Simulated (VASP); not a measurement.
# SnSe2: molecular dynamics, part 4 of 5

How do the atoms of SnSe2 move at these temperatures? The start is a cell from a database of measured crystal structures.

VASP 6.6.1; PBE; plane waves and PAW (Sn, Se).

So far. Step 2 (Relax the host): An edge changed by 14 % against the database cell. Without a dispersion term, weakly bound directions of a crystal swell by this much or more. Step 3 (Relax the host again, on a new basis): The start already met the threshold, so nothing moved.

## 5. Molecular dynamics, ensemble nve, n steps 200

The input, INCAR:

```
SYSTEM = SnSe2
PREC = Normal
ENCUT = 220
EDIFF = 1E-04
NELM = 120
ISMEAR = -1
SIGMA = 0.1723
LREAL = Auto
ALGO = VeryFast
GGA = PE
NBANDS = 124
LWAVE = .FALSE.
LCHARG = .FALSE.
NCORE = 4
LASPH = .TRUE.
IBRION = 0
NSW = 200
POTIM = 2
TEBEG = 2000
TEEND = 2000
ISYM = 0
ISIF = 2
NELMIN = 4
MAXMIX = 40
NBLOCK = 1
RANDOM_SEED = 406381 0 0
NWRITE = 1
MDALGO = 1
ANDERSEN_PROB = 0
```

The input, POSCAR:

```
SnSe2
   1.00000000000000
    -5.8127346489000002    3.3559839141999999    7.0037661405999998
     5.8127346489000002   -3.3559839141999999    7.0037661405999998
     5.8127346489000002   10.0679517426000000  -21.0112984217999994
  Sn              Se
    12    24
Direct
    -0.1046145221974990   -0.0498916726685926   -0.0333693837704694
     0.4987836486548115    0.5229780455310580    0.0325828549665748
     0.3868228450405815   -0.0918267732694324    0.1361277364166883
    -0.0354476931419621    0.4634499823462759    0.1391792632382845
     0.0592450711462153    0.0715031668065763    0.3479522635828233
     0.4264504577872540    0.4948743540668488    0.3226334064967417
     0.4287927873026237   -0.0347926008054983    0.4718280246747832
    -0.0332268505615813    0.5305170084493559    0.5028931440181097
     0.0495270600413638    0.0326683089477471    0.6802116425946533
     0.4949108679992283    0.5691143542974899    0.6716352220644947
     0.4694725386741894   -0.0184540025726531    0.8140035470557381
     0.0414221933807411    0.4916718484547558    0.8285360958885070
     0.7049421908594690    0.8681943468849496    0.2898502155190323
    -0.0259922383235298    0.1872022138812333    0.1532711214117955
    -0.0460129782588033    0.6714851844939627    0.2818885848201595
     0.5991519160948560    0.2539705755230177    0.4291454732613980
     0.4329550565573044    0.6977388082461855    0.4702483469250259
     0.0341505891597687    0.1187035078330091    0.4841690906744358
     0.0091390400709117    0.6969371298216172    0.6574405748946416
     0.5764673267123823    0.2468960506673389    0.6713976411567882
     0.4598368741764592    0.6981344604680512    0.7955570728203151
    -0.0280792156645580    0.2118965934286976    0.8213618346602022
    -0.1023010888803740    0.6111383213767069   -0.0850829062681884
     0.4609623239948789    0.1902718397916490   -0.0092897812203939
     0.2694260645694348    0.0665979712295209    0.0336714638057818
     0.8999739022907822    0.8125927324553406    0.1555949936864107
     1.0145622176612179    0.3483760636150549    0.3668215171017034
     0.4443114794607493    0.8255239664753887    0.3367411207957752
     0.4737615675581995    0.3569541557717589    0.5107956197492975
     0.8948398944913027    0.7035784878683302    0.4476267138139165
     0.9558011688765506    0.2688024126502774    0.6581472729892418
     0.3606852837445090    0.7753347667205791    0.6273922432002174
     0.5161749600894252    0.4210687137310271    0.8985555916262729
     0.9317012740544680    0.8020827656837873    0.8204917886987275
     0.9810272501494047    0.2984505776147992    0.0004709421621329
     0.4704222235353035    0.7303397207876572   -0.0225851980962654

 -0.16273856E-02 -0.36949534E-03 -0.46318327E-02
 -0.10043937E-01  0.70431323E-02 -0.21350370E-02
  0.30085023E-03 -0.22077088E-02 -0.23317243E-03
 -0.38190584E-02  0.39241005E-02 -0.27888639E-02
  0.19759266E-02  0.12068966E-02  0.13205886E-02
 -0.10713714E-02  0.18350053E-02  0.94401176E-03
  0.32101502E-02 -0.14549713E-02  0.15092083E-02
  0.46562752E-02  0.13268480E-02 -0.29040113E-02
  0.32445476E-02  0.46432469E-02 -0.40337991E-02
  0.59681818E-03 -0.13816373E-03 -0.24854139E-02
 -0.43476965E-02 -0.40844132E-03  0.21199572E-02
 -0.11643230E-02  0.45202530E-03 -0.16010335E-02
  0.80587789E-03 -0.39843987E-02 -0.27442523E-02
 -0.49693043E-02 -0.79984545E-02  0.68818394E-03
  0.82270823E-03 -0.55730019E-02 -0.10786517E-01
  0.61384210E-02 -0.34327015E-02 -0.80135702E-02
  0.31389864E-02  0.12993992E-02  0.97640370E-03
 -0.67422427E-02  0.49114757E-02 -0.74700027E-02
  0.30343530E-02 -0.54218289E-02 -0.48932587E-03
 -0.35549031E-03 -0.94458629E-03  0.31557232E-02
 -0.82139991E-05  0.15704264E-02  0.35399095E-02
  0.77323929E-03 -0.54214475E-02 -0.70176005E-02
  0.16960271E-02 -0.83613161E-02 -0.22711651E-02
  0.31477429E-02  0.12475973E-02 -0.52382993E-02
  0.82142744E-02 -0.70187912E-02  0.48714154E-02
 -0.10039998E-02  0.32853784E-02  0.79787992E-03
 -0.45417173E-02  0.47613594E-02  0.19052292E-02
 -0.26203426E-02 -0.79836686E-03  0.59232317E-02
  0.57651964E-02 -0.37717953E-02  0.34983454E-02
  0.99664455E-03 -0.33740037E-03  0.13211608E-02
 -0.54128202E-03 -0.37090559E-03 -0.10547194E-02
 -0.48487734E-02 -0.25519256E-02  0.37704325E-02
  0.11820475E-01 -0.13615572E-02  0.99264761E-03
  0.40148823E-02 -0.26511213E-02 -0.26670321E-02
 -0.20950964E-02 -0.30942786E-02  0.27197513E-02
 -0.47530466E-02  0.31586610E-02 -0.50128950E-02

           1
   2.00000000000000
  0.10000000E+01  0.00000000E+00  0.00000000E+00  0.00000000E+00
  0.89461404E+00  0.94897199E+00  0.96643558E+00
  0.50057749E+00  0.52113066E+00  0.32768235E-01
  0.38613171E+00  0.90788865E+00  0.13582469E+00
  0.96532340E+00  0.46265091E+00  0.13943540E+00
  0.59793250E-01  0.72381429E-01  0.34830204E+00
  0.42713203E+00  0.49500606E+00  0.32281464E+00
  0.42857473E+00  0.96603450E+00  0.47188738E+00
  0.96675388E+00  0.53150163E+00  0.50349135E+00
  0.50334685E-01  0.33621417E-01  0.68118252E+00
  0.49451483E+00  0.56889291E+00  0.67166597E+00
  0.46965352E+00  0.98066589E+00  0.81356871E+00
  0.41328290E-01  0.49121014E+00  0.82850329E+00
  0.70336311E+00  0.86741686E+00  0.28932591E+00
  0.97172268E+00  0.18482645E+00  0.15165200E+00
  0.95078630E+00  0.66932708E+00  0.28112904E+00
  0.59698488E+00  0.25389901E+00  0.42916206E+00
  0.43348166E+00  0.69888184E+00  0.47071195E+00
  0.34547518E-01  0.11662882E+00  0.48432089E+00
  0.74536034E-02  0.69684251E+00  0.65689380E+00
  0.57663644E+00  0.24711416E+00  0.67122633E+00
  0.46081025E+00  0.69887174E+00  0.79579034E+00
  0.96930335E+00  0.21028643E+00  0.82062062E+00
  0.89488317E+00  0.61000598E+00  0.91381725E+00
  0.46058615E+00  0.19052208E+00  0.99116686E+00
  0.26803018E+00  0.68367528E-01  0.33332327E-01
  0.90106679E+00  0.81293705E+00  0.15599811E+00
  0.16253014E-01  0.34818547E+00  0.36714023E+00
  0.44491931E+00  0.82557455E+00  0.33639678E+00
  0.47313716E+00  0.35837943E+00  0.51072958E+00
  0.89492799E+00  0.70397404E+00  0.44766217E+00
  0.95554006E+00  0.26845688E+00  0.65804545E+00
  0.36046322E+00  0.77424166E+00  0.62659496E+00
  0.51591098E+00  0.42405791E+00  0.89936951E+00
  0.93053051E+00  0.80234304E+00  0.82044216E+00
  0.98049356E+00  0.29783725E+00  0.99982972E+00
  0.47064768E+00  0.72886804E+00  0.97747656E+00
  0.00000000E+00  0.00000000E+00  0.00000000E+00
  0.00000000E+00  0.00000000E+00  0.00000000E+00
  0.00000000E+00  0.00000000E+00  0.00000000E+00
  0.00000000E+00  0.00000000E+00  0.00000000E+00
  0.00000000E+00  0.00000000E+00  0.00000000E+00
  0.00000000E+00  0.00000000E+00  0.00000000E+00
  0.00000000E+00  0.00000000E+00  0.00000000E+00
  0.00000000E+00  0.00000000E+00  0.00000000E+00
  0.00000000E+00  0.00000000E+00  0.00000000E+00
  0.00000000E+00  0.00000000E+00  0.00000000E+00
  0.00000000E+00  0.00000000E+00  0.00000000E+00
  0.00000000E+00  0.00000000E+00  0.00000000E+00
  0.00000000E+00  0.00000000E+00  0.00000000E+00
  0.00000000E+00  0.00000000E+00  0.00000000E+00
  0.00000000E+00  0.00000000E+00  0.00000000E+00
  0.00000000E+00  0.00000000E+00  0.00000000E+00
  0.00000000E+00  0.00000000E+00  0.00000000E+00
  0.00000000E+00  0.00000000E+00  0.00000000E+00
  0.00000000E+00  0.00000000E+00  0.00000000E+00
  0.00000000E+00  0.00000000E+00  0.00000000E+00
  0.00000000E+00  0.00000000E+00  0.00000000E+00
  0.00000000E+00  0.00000000E+00  0.00000000E+00
  0.00000000E+00  0.00000000E+00  0.00000000E+00
  0.00000000E+00  0.00000000E+00  0.00000000E+00
  0.00000000E+00  0.00000000E+00  0.00000000E+00
  0.00000000E+00  0.00000000E+00  0.00000000E+00
  0.00000000E+00  0.00000000E+00  0.00000000E+00
  0.00000000E+00  0.00000000E+00  0.00000000E+00
  0.00000000E+00  0.00000000E+00  0.00000000E+00
  0.00000000E+00  0.00000000E+00  0.00000000E+00
  0.00000000E+00  0.00000000E+00  0.00000000E+00
  0.00000000E+00  0.00000000E+00  0.00000000E+00
  0.00000000E+00  0.00000000E+00  0.00000000E+00
  0.00000000E+00  0.00000000E+00  0.00000000E+00
  0.00000000E+00  0.00000000E+00  0.00000000E+00
  0.00000000E+00  0.00000000E+00  0.00000000E+00
  0.00000000E+00  0.00000000E+00  0.00000000E+00
  0.00000000E+00  0.00000000E+00  0.00000000E+00
  0.00000000E+00  0.00000000E+00  0.00000000E+00
  0.00000000E+00  0.00000000E+00  0.00000000E+00
  0.00000000E+00  0.00000000E+00  0.00000000E+00
  0.00000000E+00  0.00000000E+00  0.00000000E+00
  0.00000000E+00  0.00000000E+00  0.00000000E+00
  0.00000000E+00  0.00000000E+00  0.00000000E+00
  0.00000000E+00  0.00000000E+00  0.00000000E+00
  0.00000000E+00  0.00000000E+00  0.00000000E+00
  0.00000000E+00  0.00000000E+00  0.00000000E+00
  0.00000000E+00  0.00000000E+00  0.00000000E+00
  0.00000000E+00  0.00000000E+00  0.00000000E+00
  0.00000000E+00  0.00000000E+00  0.00000000E+00
  0.00000000E+00  0.00000000E+00  0.00000000E+00
  0.00000000E+00  0.00000000E+00  0.00000000E+00
  0.00000000E+00  0.00000000E+00  0.00000000E+00
  0.00000000E+00  0.00000000E+00  0.00000000E+00
  0.00000000E+00  0.00000000E+00  0.00000000E+00
  0.00000000E+00  0.00000000E+00  0.00000000E+00
  0.00000000E+00  0.00000000E+00  0.00000000E+00
  0.00000000E+00  0.00000000E+00  0.00000000E+00
  0.00000000E+00  0.00000000E+00  0.00000000E+00
  0.00000000E+00  0.00000000E+00  0.00000000E+00
  0.00000000E+00  0.00000000E+00  0.00000000E+00
  0.00000000E+00  0.00000000E+00  0.00000000E+00
  0.00000000E+00  0.00000000E+00  0.00000000E+00
  0.00000000E+00  0.00000000E+00  0.00000000E+00
  0.00000000E+00  0.00000000E+00  0.00000000E+00
  0.00000000E+00  0.00000000E+00  0.00000000E+00
  0.00000000E+00  0.00000000E+00  0.00000000E+00
  0.00000000E+00  0.00000000E+00  0.00000000E+00
  0.00000000E+00  0.00000000E+00  0.00000000E+00
  0.00000000E+00  0.00000000E+00  0.00000000E+00
  0.00000000E+00  0.00000000E+00  0.00000000E+00
  0.00000000E+00  0.00000000E+00  0.00000000E+00
```

The input, KPOINTS:

```
Automatic mesh
0
Gamma
1 1 1
0 0 0
```

Potentials, in the order of the species: Sn and Se (PBE family, release 64).

Started as:

```console
mpirun -np 4 vasp_gam
```

Output:

```text
[banner, memory and clock lines left out]
running    4 mpi-ranks, on    1 nodes
 distrk:  each k-point on    4 cores,    1 groups
 distr:  one band on    4 cores,    1 groups

 POSCAR found type information on POSCAR SnSe
 POSCAR found :  2 types and      36 ions
 LDA part: xc-table for (Slater+PW92), standard interpolation
|                                                                             |
|           W    W    AA    RRRRR   N    N  II  N    N   GGGG   !!!           |
|           W    W   A  A   R    R  NN   N  II  NN   N  G    G  !!!           |
|           W    W  A    A  R    R  N N  N  II  N N  N  G       !!!           |
|           W WW W  AAAAAA  RRRRR   N  N N  II  N  N N  G  GGG   !            |
|           WW  WW  A    A  R   R   N   NN  II  N   NN  G    G                |
|           W    W  A    A  R    R  N    N  II  N    N   GGGG   !!!           |
|                                                                             |
|     The initial velocities result in a center-of-mass drift but there       |
|     must be no drift. The drift will be removed!                            |
|                                                                             |

 POSCAR, INCAR and KPOINTS ok, starting setup
 FFT: planning ... GRIDC
 FFT: planning ... GRID_SOFT
 FFT: planning ... GRID
 WAVECAR not read
 prediction of wavefunctions initialized - no I/O
 entering main loop
       N       E                     dE             d eps       ncg     rms          rms(c)
RMM:   1     0.175489719111E+04    0.17549E+04   -0.37607E+04   124   0.574E+02
RMM:   2     0.547030088916E+03   -0.12079E+04   -0.12369E+04   124   0.165E+02
RMM:   3     0.163927038513E+03   -0.38310E+03   -0.46450E+03   124   0.104E+02
RMM:   4    -0.610644046342E+01   -0.17003E+03   -0.16382E+03   124   0.744E+01
RMM:   5    -0.757161523956E+02   -0.69610E+02   -0.61201E+02   124   0.418E+01
RMM:   6    -0.106664536592E+03   -0.30948E+02   -0.25094E+02   124   0.280E+01
RMM:   7    -0.119642730303E+03   -0.12978E+02   -0.11450E+02   124   0.170E+01
RMM:   8    -0.126652141000E+03   -0.70094E+01   -0.58947E+01   124   0.123E+01
RMM:   9    -0.133513239858E+03   -0.68611E+01   -0.63142E+01   309   0.831E+00
RMM:  10    -0.134825617492E+03   -0.13124E+01   -0.99078E+00   316   0.281E+00
RMM:  11    -0.135019138039E+03   -0.19352E+00   -0.12204E+00   323   0.985E-01
RMM:  12    -0.135056273051E+03   -0.37135E-01   -0.27021E-01   322   0.397E-01    0.165E+01
RMM:  13    -0.131886927098E+03    0.31693E+01   -0.78895E+00   411   0.335E+00    0.100E+01
RMM:  14    -0.131638169859E+03    0.24876E+00   -0.13146E+00   303   0.162E+00    0.499E+00
RMM:  15    -0.131485549496E+03    0.15262E+00   -0.47055E-01   270   0.110E+00    0.155E+00
RMM:  16    -0.131461907003E+03    0.23642E-01   -0.90700E-02   274   0.548E-01    0.383E-01
RMM:  17    -0.131462456248E+03   -0.54925E-03   -0.22999E-02   296   0.239E-01    0.218E-01
RMM:  18    -0.131463123449E+03   -0.66720E-03   -0.55802E-03   281   0.115E-01    0.120E-01
RMM:  19    -0.131463614882E+03   -0.49143E-03   -0.20246E-03   276   0.739E-02    0.448E-02
RMM:  20    -0.131463738663E+03   -0.12378E-03   -0.64411E-04   197   0.345E-02    0.256E-02
RMM:  21    -0.131463784905E+03   -0.46242E-04   -0.28715E-04   160   0.190E-02
      1 T=  1678. E= -.12387287E+03 F= -.13146378E+03 E0= -.13056814E+03  EK= 0.75909E+01 SP= 0.00E+00 SK= 0.00E+00
[... from here on, the cycles between the ionic steps are left out ...]
      2 T=  1645. E= -.12387430E+03 F= -.13131552E+03 E0= -.13041782E+03  EK= 0.74412E+01 SP= 0.00E+00 SK= 0.00E+00
      6 T=  1513. E= -.12387525E+03 F= -.13071995E+03 E0= -.12980794E+03  EK= 0.68447E+01 SP= 0.00E+00 SK= 0.00E+00
     11 T=  1361. E= -.12387482E+03 F= -.13003180E+03 E0= -.12909356E+03  EK= 0.61570E+01 SP= 0.00E+00 SK= 0.00E+00
     16 T=  1270. E= -.12387417E+03 F= -.12962189E+03 E0= -.12865727E+03  EK= 0.57477E+01 SP= 0.00E+00 SK= 0.00E+00
     21 T=  1290. E= -.12387509E+03 F= -.12971135E+03 E0= -.12872655E+03  EK= 0.58363E+01 SP= 0.00E+00 SK= 0.00E+00
     26 T=  1365. E= -.12387569E+03 F= -.13005145E+03 E0= -.12905759E+03  EK= 0.61758E+01 SP= 0.00E+00 SK= 0.00E+00
     31 T=  1451. E= -.12387540E+03 F= -.13043945E+03 E0= -.12944626E+03  EK= 0.65640E+01 SP= 0.00E+00 SK= 0.00E+00
     36 T=  1546. E= -.12387621E+03 F= -.13086876E+03 E0= -.12987399E+03  EK= 0.69925E+01 SP= 0.00E+00 SK= 0.00E+00
     41 T=  1604. E= -.12387771E+03 F= -.13113500E+03 E0= -.13012748E+03  EK= 0.72573E+01 SP= 0.00E+00 SK= 0.00E+00
     46 T=  1586. E= -.12387778E+03 F= -.13105508E+03 E0= -.13003276E+03  EK= 0.71773E+01 SP= 0.00E+00 SK= 0.00E+00
     51 T=  1518. E= -.12387801E+03 F= -.13074445E+03 E0= -.12971510E+03  EK= 0.68664E+01 SP= 0.00E+00 SK= 0.00E+00
     56 T=  1467. E= -.12387837E+03 F= -.13051436E+03 E0= -.12948540E+03  EK= 0.66360E+01 SP= 0.00E+00 SK= 0.00E+00
     61 T=  1486. E= -.12387924E+03 F= -.13060045E+03 E0= -.12957204E+03  EK= 0.67212E+01 SP= 0.00E+00 SK= 0.00E+00
     66 T=  1558. E= -.12388058E+03 F= -.13092721E+03 E0= -.12989755E+03  EK= 0.70466E+01 SP= 0.00E+00 SK= 0.00E+00
     71 T=  1621. E= -.12388150E+03 F= -.13121418E+03 E0= -.13018785E+03  EK= 0.73327E+01 SP= 0.00E+00 SK= 0.00E+00
     76 T=  1651. E= -.12388198E+03 F= -.13135142E+03 E0= -.13033463E+03  EK= 0.74694E+01 SP= 0.00E+00 SK= 0.00E+00
     81 T=  1663. E= -.12388274E+03 F= -.13140646E+03 E0= -.13039815E+03  EK= 0.75237E+01 SP= 0.00E+00 SK= 0.00E+00
     86 T=  1663. E= -.12388383E+03 F= -.13140755E+03 E0= -.13040341E+03  EK= 0.75237E+01 SP= 0.00E+00 SK= 0.00E+00
     91 T=  1660. E= -.12388483E+03 F= -.13139300E+03 E0= -.13039630E+03  EK= 0.75082E+01 SP= 0.00E+00 SK= 0.00E+00
     96 T=  1664. E= -.12388626E+03 F= -.13141476E+03 E0= -.13043412E+03  EK= 0.75285E+01 SP= 0.00E+00 SK= 0.00E+00
    101 T=  1640. E= -.12388730E+03 F= -.13130708E+03 E0= -.13034375E+03  EK= 0.74198E+01 SP= 0.00E+00 SK= 0.00E+00
    106 T=  1591. E= -.12388620E+03 F= -.13108318E+03 E0= -.13012697E+03  EK= 0.71970E+01 SP= 0.00E+00 SK= 0.00E+00
    111 T=  1643. E= -.12388752E+03 F= -.13132204E+03 E0= -.13035842E+03  EK= 0.74345E+01 SP= 0.00E+00 SK= 0.00E+00
    116 T=  1717. E= -.12388850E+03 F= -.13165599E+03 E0= -.13067787E+03  EK= 0.77675E+01 SP= 0.00E+00 SK= 0.00E+00
    121 T=  1709. E= -.12388928E+03 F= -.13162243E+03 E0= -.13063166E+03  EK= 0.77332E+01 SP= 0.00E+00 SK= 0.00E+00
    126 T=  1619. E= -.12388930E+03 F= -.13121425E+03 E0= -.13021529E+03  EK= 0.73250E+01 SP= 0.00E+00 SK= 0.00E+00
    131 T=  1524. E= -.12388822E+03 F= -.13078367E+03 E0= -.12978348E+03  EK= 0.68954E+01 SP= 0.00E+00 SK= 0.00E+00
    136 T=  1506. E= -.12388944E+03 F= -.13070254E+03 E0= -.12970906E+03  EK= 0.68131E+01 SP= 0.00E+00 SK= 0.00E+00
    141 T=  1510. E= -.12389048E+03 F= -.13072286E+03 E0= -.12973572E+03  EK= 0.68324E+01 SP= 0.00E+00 SK= 0.00E+00
    146 T=  1478. E= -.12389136E+03 F= -.13057964E+03 E0= -.12959116E+03  EK= 0.66883E+01 SP= 0.00E+00 SK= 0.00E+00
    151 T=  1408. E= -.12389164E+03 F= -.13026195E+03 E0= -.12926444E+03  EK= 0.63703E+01 SP= 0.00E+00 SK= 0.00E+00
    156 T=  1317. E= -.12389203E+03 F= -.12985113E+03 E0= -.12884075E+03  EK= 0.59591E+01 SP= 0.00E+00 SK= 0.00E+00
    161 T=  1232. E= -.12389248E+03 F= -.12946534E+03 E0= -.12844489E+03  EK= 0.55729E+01 SP= 0.00E+00 SK= 0.00E+00
    166 T=  1179. E= -.12389325E+03 F= -.12922746E+03 E0= -.12820790E+03  EK= 0.53342E+01 SP= 0.00E+00 SK= 0.00E+00
    171 T=  1164. E= -.12389497E+03 F= -.12916175E+03 E0= -.12815536E+03  EK= 0.52668E+01 SP= 0.00E+00 SK= 0.00E+00
    176 T=  1165. E= -.12389658E+03 F= -.12916589E+03 E0= -.12818249E+03  EK= 0.52693E+01 SP= 0.00E+00 SK= 0.00E+00
    181 T=  1165. E= -.12389731E+03 F= -.12917017E+03 E0= -.12821618E+03  EK= 0.52729E+01 SP= 0.00E+00 SK= 0.00E+00
    186 T=  1154. E= -.12389833E+03 F= -.12911887E+03 E0= -.12819094E+03  EK= 0.52205E+01 SP= 0.00E+00 SK= 0.00E+00
    191 T=  1120. E= -.12389808E+03 F= -.12896648E+03 E0= -.12804989E+03  EK= 0.50684E+01 SP= 0.00E+00 SK= 0.00E+00
    196 T=  1110. E= -.12389790E+03 F= -.12892126E+03 E0= -.12800132E+03  EK= 0.50234E+01 SP= 0.00E+00 SK= 0.00E+00
    199 T=  1134. E= -.12389854E+03 F= -.12903106E+03 E0= -.12810586E+03  EK= 0.51325E+01 SP= 0.00E+00 SK= 0.00E+00
Information: wavefunction orthogonal band  117  0.8839
Information: wavefunction orthogonal band  122  0.8561
 bond charge predicted
 prediction of wavefunctions
       N       E                     dE             d eps       ncg     rms          rms(c)
RMM:   1    -0.129086909233E+03   -0.55892E-01   -0.82113E-02   301   0.299E-01    0.274E-02
RMM:   2    -0.129088124605E+03   -0.12154E-02   -0.12135E-02   323   0.167E-01    0.149E-02
RMM:   3    -0.129088330061E+03   -0.20546E-03   -0.20253E-03   264   0.645E-02    0.126E-02
RMM:   4    -0.129088377324E+03   -0.47263E-04   -0.47106E-04   176   0.320E-02
    200 T=  1147. E= -.12389867E+03 F= -.12908838E+03 E0= -.12816158E+03  EK= 0.51897E+01 SP= 0.00E+00 SK= 0.00E+00
 bond charge predicted
 prediction of wavefunctions
 wavefunctions rotated
```

Elapsed: 13 min, on 4 MPI ranks of AMD EPYC 9R45, shared host; peak memory 0.68 GiB.

(Part 4 of 5 ends here.)

[Lines on the potential files, build, host, timing and source positions are cut from VASP's logs without a mark.]

[Logs are printed without paths, hosts, clocks, repeated set-up lines and the standing remarks that a program may print on its own settings, such as how far it seeks lower states.]

[Hosts, paths, dates, database ids (printed as entryN), source tags and the programs' standing remarks are cut or masked in the printed files.]

[Runs that stopped without an error message from VASP are left out.]
